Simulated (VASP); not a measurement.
# SnAs: structure and properties in VASP

How well does PBEsol reproduce what experiment finds for SnAs? The cell is relaxed first, and properties follow on it. The steps: full relaxation (PBEsol), second relaxation, single point with fields (PBEsol), band structure (PBEsol), total and projected DOS (PBEsol), zone-centre phonons (PBEsol), core levels (PBEsol) and bands along the symmetry lines (PBEsol + SOC). The start is a computed cell from the Materials Project.

Calculated with VASP 6.6.1; PBEsol; plane waves and PAW (Sn_d, As), in the first sound run; inputs show where later runs differ.

The experiments to compare with:

For SnAs, NaCl-type (rock salt) (crystal grown by two-step solid state reaction), “Detailed magneto-heat capacity analysis of SnAs topological superconductor” (2022, arxiv:2202.10664) gives, by powder XRD, Rietveld refinement: lattice constant a (cubic a) 5.721 Å [measurement temperature not stated, presumably room temperature].

### 1. The starting structure

Before any relaxation, the start is as follows. It takes space group Fm-3m (No. 225, cubic). Conventional cell: a = 5.754 Å, b = 5.754 Å, c = 5.754 Å, α = 90.00°, β = 90.00°, γ = 90.00°. Sn has 6 As at 2.88 Å nearest. Nearest to As lie 6 Sn at 2.88 Å. Farther neighbours are not listed.

### 2. Full relaxation (PBEsol)

Properties are meant for the cell that this level of theory prefers, so cell and atoms are relaxed first (ISIF = 3) until forces and stress are small; EDIFFG sets the threshold. PBEsol restores the gradient expansion of exchange and is tuned for the cells of solids.

Contents of INCAR:

```
SYSTEM = SnAs
PREC = Accurate
ENCUT = 400
EDIFF = 1E-06
NELM = 100
ISMEAR = 0
SIGMA = 0.05
LREAL = .FALSE.
ALGO = Normal
GGA = PS
NBANDS = 15
LORBIT = 11
LWAVE = .FALSE.
LCHARG = .FALSE.
KPAR = 2
IBRION = 2
NSW = 60
ISIF = 3
EDIFFG = -0.01
```

Contents of POSCAR:

```
SnAs
1.0
    0.0000000000      2.8768709376      2.8768709376
    2.8768709376      0.0000000000      2.8768709376
    2.8768709376      2.8768709376      0.0000000000
Sn As
1 1
Direct
    0.5000000000      0.5000000000      0.5000000000
    0.0000000000      0.0000000000      0.0000000000
```

Contents of KPOINTS:

```
Automatic mesh
0
Gamma
7 7 7
0 0 0
```

PAW data sets: Sn_d and As (PBE family, release 64).

The run is started by

```console
> mpirun -np 2 vasp_std
```

The log of the run:

```text
[banner, memory and clock lines left out]
running    2 mpi-ranks, on    1 nodes
 distrk:  each k-point on    1 cores,    2 groups
 distr:  one band on    1 cores,    1 groups

 POSCAR found type information on POSCAR SnAs
 POSCAR found :  2 types and       2 ions
|                                                                             |
|               ----> ADVICE to this user running VASP <----                  |
|                                                                             |
|     You enforced a specific xc type in the INCAR file but a different       |
|     [... a line on the potential file left out ...]
|     I HOPE YOU KNOW WHAT YOU ARE DOING!                                     |
|                                                                             |

 LDA part: xc-table for (Slater+PW92), standard interpolation
 POSCAR, INCAR and KPOINTS ok, starting setup
 FFT: planning ... GRIDC
 FFT: planning ... GRID_SOFT
 FFT: planning ... GRID
 WAVECAR not read
 entering main loop
       N       E                     dE             d eps       ncg     rms          rms(c)
DAV:   1     0.980251653980E+02    0.98025E+02   -0.83633E+03   607   0.137E+03
DAV:   2    -0.212225938942E+01   -0.10015E+03   -0.97952E+02   649   0.325E+02
DAV:   3    -0.944496836724E+01   -0.73227E+01   -0.72969E+01   754   0.786E+01
DAV:   4    -0.960259118518E+01   -0.15762E+00   -0.15758E+00   677   0.126E+01
DAV:   5    -0.960706495315E+01   -0.44738E-02   -0.44737E-02   857   0.211E+00    0.266E+00
DAV:   6    -0.950659492622E+01    0.10047E+00   -0.18715E-01   891   0.474E+00    0.156E+00
DAV:   7    -0.949824749684E+01    0.83474E-02   -0.45978E-02   826   0.176E+00    0.507E-01
DAV:   8    -0.949732295643E+01    0.92454E-03   -0.45764E-03   733   0.761E-01    0.695E-02
DAV:   9    -0.949728718811E+01    0.35768E-04   -0.54049E-04   808   0.271E-01    0.560E-02
DAV:  10    -0.949728525453E+01    0.19336E-05   -0.43982E-05   727   0.517E-02    0.291E-02
DAV:  11    -0.949728214444E+01    0.31101E-05   -0.17630E-05   901   0.453E-02    0.300E-03
DAV:  12    -0.949728216584E+01   -0.21402E-07   -0.13154E-06   561   0.801E-03
   1 F= -.94972822E+01 E0= -.94960962E+01  d E =-.949728E+01
 curvature:   0.00 expect dE= 0.000E+00 dE for cont linesearch  0.000E+00
 trial: gam= 0.00000 g(F)=  0.208E-58 g(S)=  0.991E-02 ort = 0.000E+00 (trialstep = 0.100E+01)
 search vector abs. value=  0.991E-02
 bond charge predicted
       N       E                     dE             d eps       ncg     rms          rms(c)
DAV:   1    -0.961463728307E+01   -0.11736E+00   -0.23416E+00   740   0.251E+01    0.186E+00
DAV:   2    -0.952310840972E+01    0.91529E-01   -0.14794E-01   740   0.716E+00    0.825E-01
DAV:   3    -0.950097251402E+01    0.22136E-01   -0.59469E-02   747   0.415E+00    0.122E-01
DAV:   4    -0.950046675111E+01    0.50576E-03   -0.22531E-03   621   0.508E-01    0.623E-02
DAV:   5    -0.950022623947E+01    0.24051E-03   -0.17663E-04   835   0.127E-01    0.129E-02
DAV:   6    -0.950021996408E+01    0.62754E-05   -0.15646E-05   761   0.577E-02    0.623E-03
DAV:   7    -0.950021980668E+01    0.15740E-06   -0.12282E-06   385   0.112E-02
   2 F= -.95002198E+01 E0= -.94989837E+01  d E =-.293764E-02
 trial-energy change:   -0.002938  1 .order   -0.003059   -0.009915    0.003796
 step:   0.7122(harm=  0.7231)  dis= 0.00000  next Energy=    -9.500769 (dE=-0.349E-02)
 bond charge predicted
       N       E                     dE             d eps       ncg     rms          rms(c)
DAV:   1    -0.951022108013E+01   -0.10001E-01   -0.20064E-01   747   0.768E+00    0.529E-01
DAV:   2    -0.950274157263E+01    0.74795E-02   -0.11847E-02   740   0.198E+00    0.238E-01
DAV:   3    -0.950086607236E+01    0.18755E-02   -0.52448E-03   747   0.122E+00    0.334E-02
DAV:   4    -0.950081823738E+01    0.47835E-04   -0.19767E-04   670   0.158E-01    0.168E-02
DAV:   5    -0.950079345358E+01    0.24784E-04   -0.14301E-05   907   0.345E-02    0.446E-03
DAV:   6    -0.950079178613E+01    0.16674E-05   -0.27302E-06   572   0.277E-02    0.172E-03
DAV:   7    -0.950079162110E+01    0.16503E-06   -0.15031E-07   342   0.484E-03
   3 F= -.95007916E+01 E0= -.94994920E+01  d E =-.350946E-02
 curvature:  -0.36 expect dE=-0.695E-07 dE for cont linesearch -0.695E-07
 trial: gam= 0.00000 g(F)=  0.104E-57 g(S)=  0.193E-06 ort =-0.437E-04 (trialstep = 0.942E+00)
 search vector abs. value=  0.193E-06
 reached required accuracy - stopping structural energy minimisation
```

Elapsed: 12 s, on 2 MPI ranks of Intel Xeon Platinum 8259CL at 2.50GHz (Skylake/Cascade Lake), shared host; peak memory 0.29 GiB.

Lines that name or quote the potential files are left out of all logs, and their timing lines are given in words.

OUTCAR, selected parts (step 2):

```text
ion  position               nearest neighbor table
   1  0.500  0.500  0.500-   2 2.88   2 2.88   2 2.88   2 2.88   2 2.88   2 2.88
   2  0.000  0.000  0.000-   1 2.88   1 2.88   1 2.88   1 2.88   1 2.88   1 2.88

  LATTYP: Found a face centered cubic cell.
 ALAT       =     5.7537418752

 Subroutine GETGRP returns: Found 48 space group operations
 (whereof 48 operations were pure point group operations)

The static configuration has the point symmetry O_h .

 Found     20 irreducible k-points:

   k-points           NKPTS =     20   k-points in BZ     NKDIM =     20   number of bands    NBANDS=     15

   dimension x,y,z NGX =    28 NGY =   28 NGZ =   28
   dimension x,y,z NGXF=    56 NGYF=   56 NGZF=   56

   ENCUT  =  400.0 eV  29.40 Ry    5.42 a.u.   6.63  6.63  6.63*2*pi/ulx,y,z

   NELECT =      19.0000    total number of electrons

 k-points in reciprocal lattice and weights: Automatic mesh
   0.00000000  0.00000000  0.00000000       0.003
   0.14285714  0.00000000  0.00000000       0.023
   0.28571429  0.00000000  0.00000000       0.023
   0.42857143  0.00000000  0.00000000       0.023
   0.14285714  0.14285714  0.00000000       0.017
   0.28571429  0.14285714  0.00000000       0.070
   0.42857143  0.14285714  0.00000000       0.070
  -0.42857143  0.14285714  0.00000000       0.070
  -0.28571429  0.14285714  0.00000000       0.070
[...]
-0.42857143  0.42857143  0.14285714       0.070
  -0.28571429  0.42857143  0.14285714       0.070

 average (electrostatic) potential at core
       1 -99.9054       2 -47.4593

 E-fermi :   6.9580

 k-point     1 :       0.0000    0.0000    0.0000
  band No.  band energies     occupation
    ...
      6      -6.2629      2.00000
      7       4.2984      2.00000
      8       5.8616      2.00000
      9       5.8616      2.00000
     10       5.8616      2.00000
     11      12.4358      0.00000
     12      12.4358      0.00000
     13      12.4358      0.00000
     14      12.9519      0.00000
     15      12.9519      0.00000

 k-point     2 :       0.1429    0.0000    0.0000
  band No.  band energies     occupation
    ...
      6      -6.0183      2.00000
      7       2.6997      2.00000
      8       5.8911      2.00000
      9       5.8911      2.00000
     10       6.9687      0.76231
     11      11.1956      0.00000
     12      11.1956      0.00000
     13      11.2874      0.00000
     14      12.9694      0.00000
     15      13.5126      0.00000

 k-point     3 :       0.2857    0.0000    0.0000
  band No.  band energies     occupation
    ...
      5     -14.4698      2.00000
      6      -5.3168      2.00000
      7       0.5134      2.00000
      8       6.0310      2.00000
      9       6.0310      2.00000
     10       7.6806      0.00000
     11       9.5626      0.00000
     12       9.5626      0.00000
     13      10.0981      0.00000
     14      13.8375      0.00000
    ...

  Total        0.0016315      0.0016315      0.0016315      0.0000000     -0.0000000     -0.0000000
  in kB        0.0559533      0.0559533      0.0559533      0.0000000     -0.0000000     -0.0000000
  external PRESSURE =       0.0559533 kB  Pullay stress =       0.0000000 kB

  energy-cutoff  :      400.00
  volume of cell :       46.72
      direct lattice vectors                 reciprocal lattice vectors
     0.000000000  2.858576716  2.858576716    -0.174912220  0.174912220  0.174912220
     2.858576716  0.000000000  2.858576716     0.174912220 -0.174912220  0.174912220
     2.858576716  2.858576716  0.000000000     0.174912220  0.174912220 -0.174912220

 POSITION                                       TOTAL-FORCE (eV/Angst)
 -----------------------------------------------------------------------------------
      2.85858      2.85858      2.85858         0.000000     -0.000000      0.000000
      0.00000      0.00000      0.00000        -0.000000      0.000000     -0.000000
 -----------------------------------------------------------------------------------
    total drift:                                0.000000      0.000000      0.000000

  FREE ENERGIE OF THE ION-ELECTRON SYSTEM (eV)
  ---------------------------------------------------
  free  energy   TOTEN  =        -9.5007916211 eV

  energy  without entropy=       -9.4981924034  energy(sigma->0) =       -9.49949201

 reached required accuracy - stopping structural energy minimisation

 total charge
# of ion       s       p       d       tot
------------------------------------------
    1        1.224   0.950  10.016  12.190
    2        1.266   1.441   0.034   2.741
--------------------------------------------------
tot          2.491   2.391  10.050  14.932

[... 3 further parts left out ...]
```

CONTCAR:

```
SnAs
   1.00000000000000
     0.0000000000000000    2.8585767156042712    2.8585767156042712
     2.8585767156042712    0.0000000000000000    2.8585767156042712
     2.8585767156042712    2.8585767156042712    0.0000000000000000
  Sn              As
     1     1
Direct
     0.5000000000000000    0.5000000000000000    0.5000000000000000
     0.0000000000000000    0.0000000000000000    0.0000000000000000
```

This run has no spin polarisation. Its electron count is odd, so without a moment it is a metal by construction. The k-mesh is coarse for a metal. The PAW data sets were made with PBE, which is usual practice but a small mismatch for other functionals. The run keeps the 48 symmetry operations of its start, so it cannot find a distortion of lower symmetry.

The steps of the relaxation:

| step | energy less that of the first step (eV) | largest force (eV/Å) | pressure (GPa) | volume (Å³) |
| --- | --- | --- | --- | --- |
| 1 | 0.0000 | 0.0000 | -1.25 | 47.62 |
| 2 | -0.0029 | 0.0000 | 0.49 | 46.36 |
| 3 | -0.0035 | 0.0000 | 0.01 | 46.72 |

| conventional cell, symmetrised | before | after | change |
| --- | --- | --- | --- |
| a (Å) | 5.754 | 5.717 | -0.6 % |
| b (Å) | 5.754 | 5.717 | -0.6 % |
| c (Å) | 5.754 | 5.717 | -0.6 % |
| volume (Å³/atom) | 23.81 | 23.36 | -1.9 % |

Final coordinates:

```
Sn As
1.0
     0.00000    2.85858    2.85858
     2.85858    0.00000    2.85858
     2.85858    2.85858    0.00000
Sn As
1 1
Direct
  0.50000 0.50000 0.50000
  0.00000 0.00000 0.00000
```

Numbers from this step:

```yaml
electrons: 19
bands: 15
irreducible_k_points: 20
symmetry_operations: 48
free_energy_toten: -9.501 eV
energy_at_zero_smearing: -9.499 eV
fermi_energy: 6.958 eV
pressure: 0.005595 GPa
metallic_judged_on_the_points_sampled: yes
scf_cycles_over_all_ionic_steps: 26
```

It ends with forces that vanish by symmetry and a pressure of 0.01 GPa.

### 3. Second relaxation

A relaxation keeps the plane waves of the cell it began with, so it is repeated from the new cell, on a basis made for it.

INCAR is that of step 2.

Contents of POSCAR:

```
SnAs
1.0
    0.0000000000      2.8585767156      2.8585767156
    2.8585767156      0.0000000000      2.8585767156
    2.8585767156      2.8585767156      0.0000000000
Sn As
1 1
Direct
    0.5000000000      0.5000000000      0.5000000000
    0.0000000000      0.0000000000      0.0000000000
```

KPOINTS is that of step 2.

The run is started by

```console
> mpirun -np 2 vasp_std
```

The log of the run:

```text
[banner, memory and clock lines left out]
running    2 mpi-ranks, on    1 nodes
 distrk:  each k-point on    1 cores,    2 groups
 distr:  one band on    1 cores,    1 groups

 POSCAR found type information on POSCAR SnAs
 POSCAR found :  2 types and       2 ions
 [... a notice as in an earlier step ...]

 LDA part: xc-table for (Slater+PW92), standard interpolation
 POSCAR, INCAR and KPOINTS ok, starting setup
 FFT: planning ... GRIDC
 FFT: planning ... GRID_SOFT
 FFT: planning ... GRID
 WAVECAR not read
 entering main loop
       N       E                     dE             d eps       ncg     rms          rms(c)
DAV:   1     0.977468110711E+02    0.97747E+02   -0.83620E+03   600   0.140E+03
DAV:   2    -0.222006715594E+01   -0.99967E+02   -0.97455E+02   656   0.321E+02
DAV:   3    -0.946393704545E+01   -0.72439E+01   -0.71239E+01   782   0.772E+01
DAV:   4    -0.960686456189E+01   -0.14293E+00   -0.14291E+00   670   0.123E+01
DAV:   5    -0.961101357891E+01   -0.41490E-02   -0.41490E-02   811   0.202E+00    0.275E+00
DAV:   6    -0.951013508970E+01    0.10088E+00   -0.18420E-01   875   0.477E+00    0.161E+00
DAV:   7    -0.950157059017E+01    0.85645E-02   -0.44245E-02   819   0.176E+00    0.518E-01
DAV:   8    -0.950052130982E+01    0.10493E-02   -0.42537E-03   754   0.730E-01    0.701E-02
DAV:   9    -0.950049210300E+01    0.29207E-04   -0.44897E-04   786   0.248E-01    0.570E-02
DAV:  10    -0.950049152208E+01    0.58092E-06   -0.37061E-05   705   0.458E-02    0.290E-02
DAV:  11    -0.950048860785E+01    0.29142E-05   -0.14593E-05   887   0.426E-02    0.269E-03
DAV:  12    -0.950048858559E+01    0.22265E-07   -0.10725E-06   550   0.738E-03
   1 F= -.95004886E+01 E0= -.94991888E+01  d E =-.950049E+01
 curvature:   0.00 expect dE= 0.000E+00 dE for cont linesearch  0.000E+00
 trial: gam= 0.00000 g(F)=  0.674E-58 g(S)=  0.729E-05 ort = 0.000E+00 (trialstep = 0.100E+01)
 search vector abs. value=  0.729E-05
 reached required accuracy - stopping structural energy minimisation
```

Run time: 5.6 s. Hardware: 2 MPI ranks; peak memory 0.29 GiB.

From OUTCAR (step 3):

```text
  LATTYP: Found a face centered cubic cell.
 ALAT       =     5.7171534312

The static configuration has the point symmetry O_h .

 Found     20 irreducible k-points:

   ENCUT  =  400.0 eV  29.40 Ry    5.42 a.u.   6.59  6.59  6.59*2*pi/ulx,y,z

   NELECT =      19.0000    total number of electrons

 E-fermi :   6.9580

 k-point     1 :       0.0000    0.0000    0.0000
  band No.  band energies     occupation
    ...
      6      -6.2629      2.00000
      7       4.2984      2.00000
      8       5.8616      2.00000
      9       5.8616      2.00000
     10       5.8616      2.00000
     11      12.4359      0.00000
     12      12.4359      0.00000
     13      12.4359      0.00000
     14      12.9520      0.00000
     15      12.9520      0.00000

 k-point     2 :       0.1429    0.0000    0.0000
  band No.  band energies     occupation
    ...
      6      -6.0184      2.00000
      7       2.6997      2.00000
      8       5.8910      2.00000
      9       5.8910      2.00000
     10       6.9687      0.76363
     11      11.1957      0.00000
     12      11.1957      0.00000
     13      11.2875      0.00000
     14      12.9695      0.00000
     15      13.5127      0.00000

  Total       -0.0100379     -0.0100379     -0.0100379      0.0000000      0.0000000      0.0000000
  in kB       -0.3442505     -0.3442505     -0.3442505      0.0000000      0.0000000      0.0000000
  external PRESSURE =      -0.3442505 kB  Pullay stress =       0.0000000 kB

 POSITION                                       TOTAL-FORCE (eV/Angst)
 -----------------------------------------------------------------------------------
      2.85858      2.85858      2.85858         0.000000      0.000000      0.000000
      0.00000      0.00000      0.00000        -0.000000     -0.000000     -0.000000
 -----------------------------------------------------------------------------------
    total drift:                                0.000000      0.000000      0.000000

  FREE ENERGIE OF THE ION-ELECTRON SYSTEM (eV)
  ---------------------------------------------------
  free  energy   TOTEN  =        -9.5004885856 eV

  energy  without entropy=       -9.4978891031  energy(sigma->0) =       -9.49918884

 total charge
# of ion       s       p       d       tot
------------------------------------------
    1        1.224   0.950  10.016  12.190
    2        1.266   1.441   0.034   2.742
--------------------------------------------------
tot          2.491   2.391  10.050  14.932

[... 6 parts as in an earlier step ...]

[... 6 further parts left out ...]
```

Little changed from the start: no atom moved by 0.005 Å and no cell edge by 0.1 %.

This step gave:

```
free energy (TOTEN)             : -9.500 eV
pressure                        : -0.03443 GPa
SCF cycles over all ionic steps : 12
```

It ends with forces that vanish by symmetry and a pressure of -0.03 GPa. The volume moved by under 0.01 %: the run met its threshold at the first step.

(Continued in part 2 of 4.)

[Lines on the potential files, build, host, timing and source positions are cut from VASP's logs without a mark.]

[Logs are printed without paths, hosts, clocks, repeated set-up lines and the standing remarks that a program may print on its own settings, such as how far it seeks lower states.]

[Hosts, paths, dates, database ids (printed as entryN), source tags and the programs' standing remarks are cut or masked in the printed files.]

[A measured line is paired with the nearest computed mode of its activity, which favours agreement.]

[In band tables of VASP the shares of atoms and orbitals are scaled to a sum of 1 inside the atoms' spheres.]
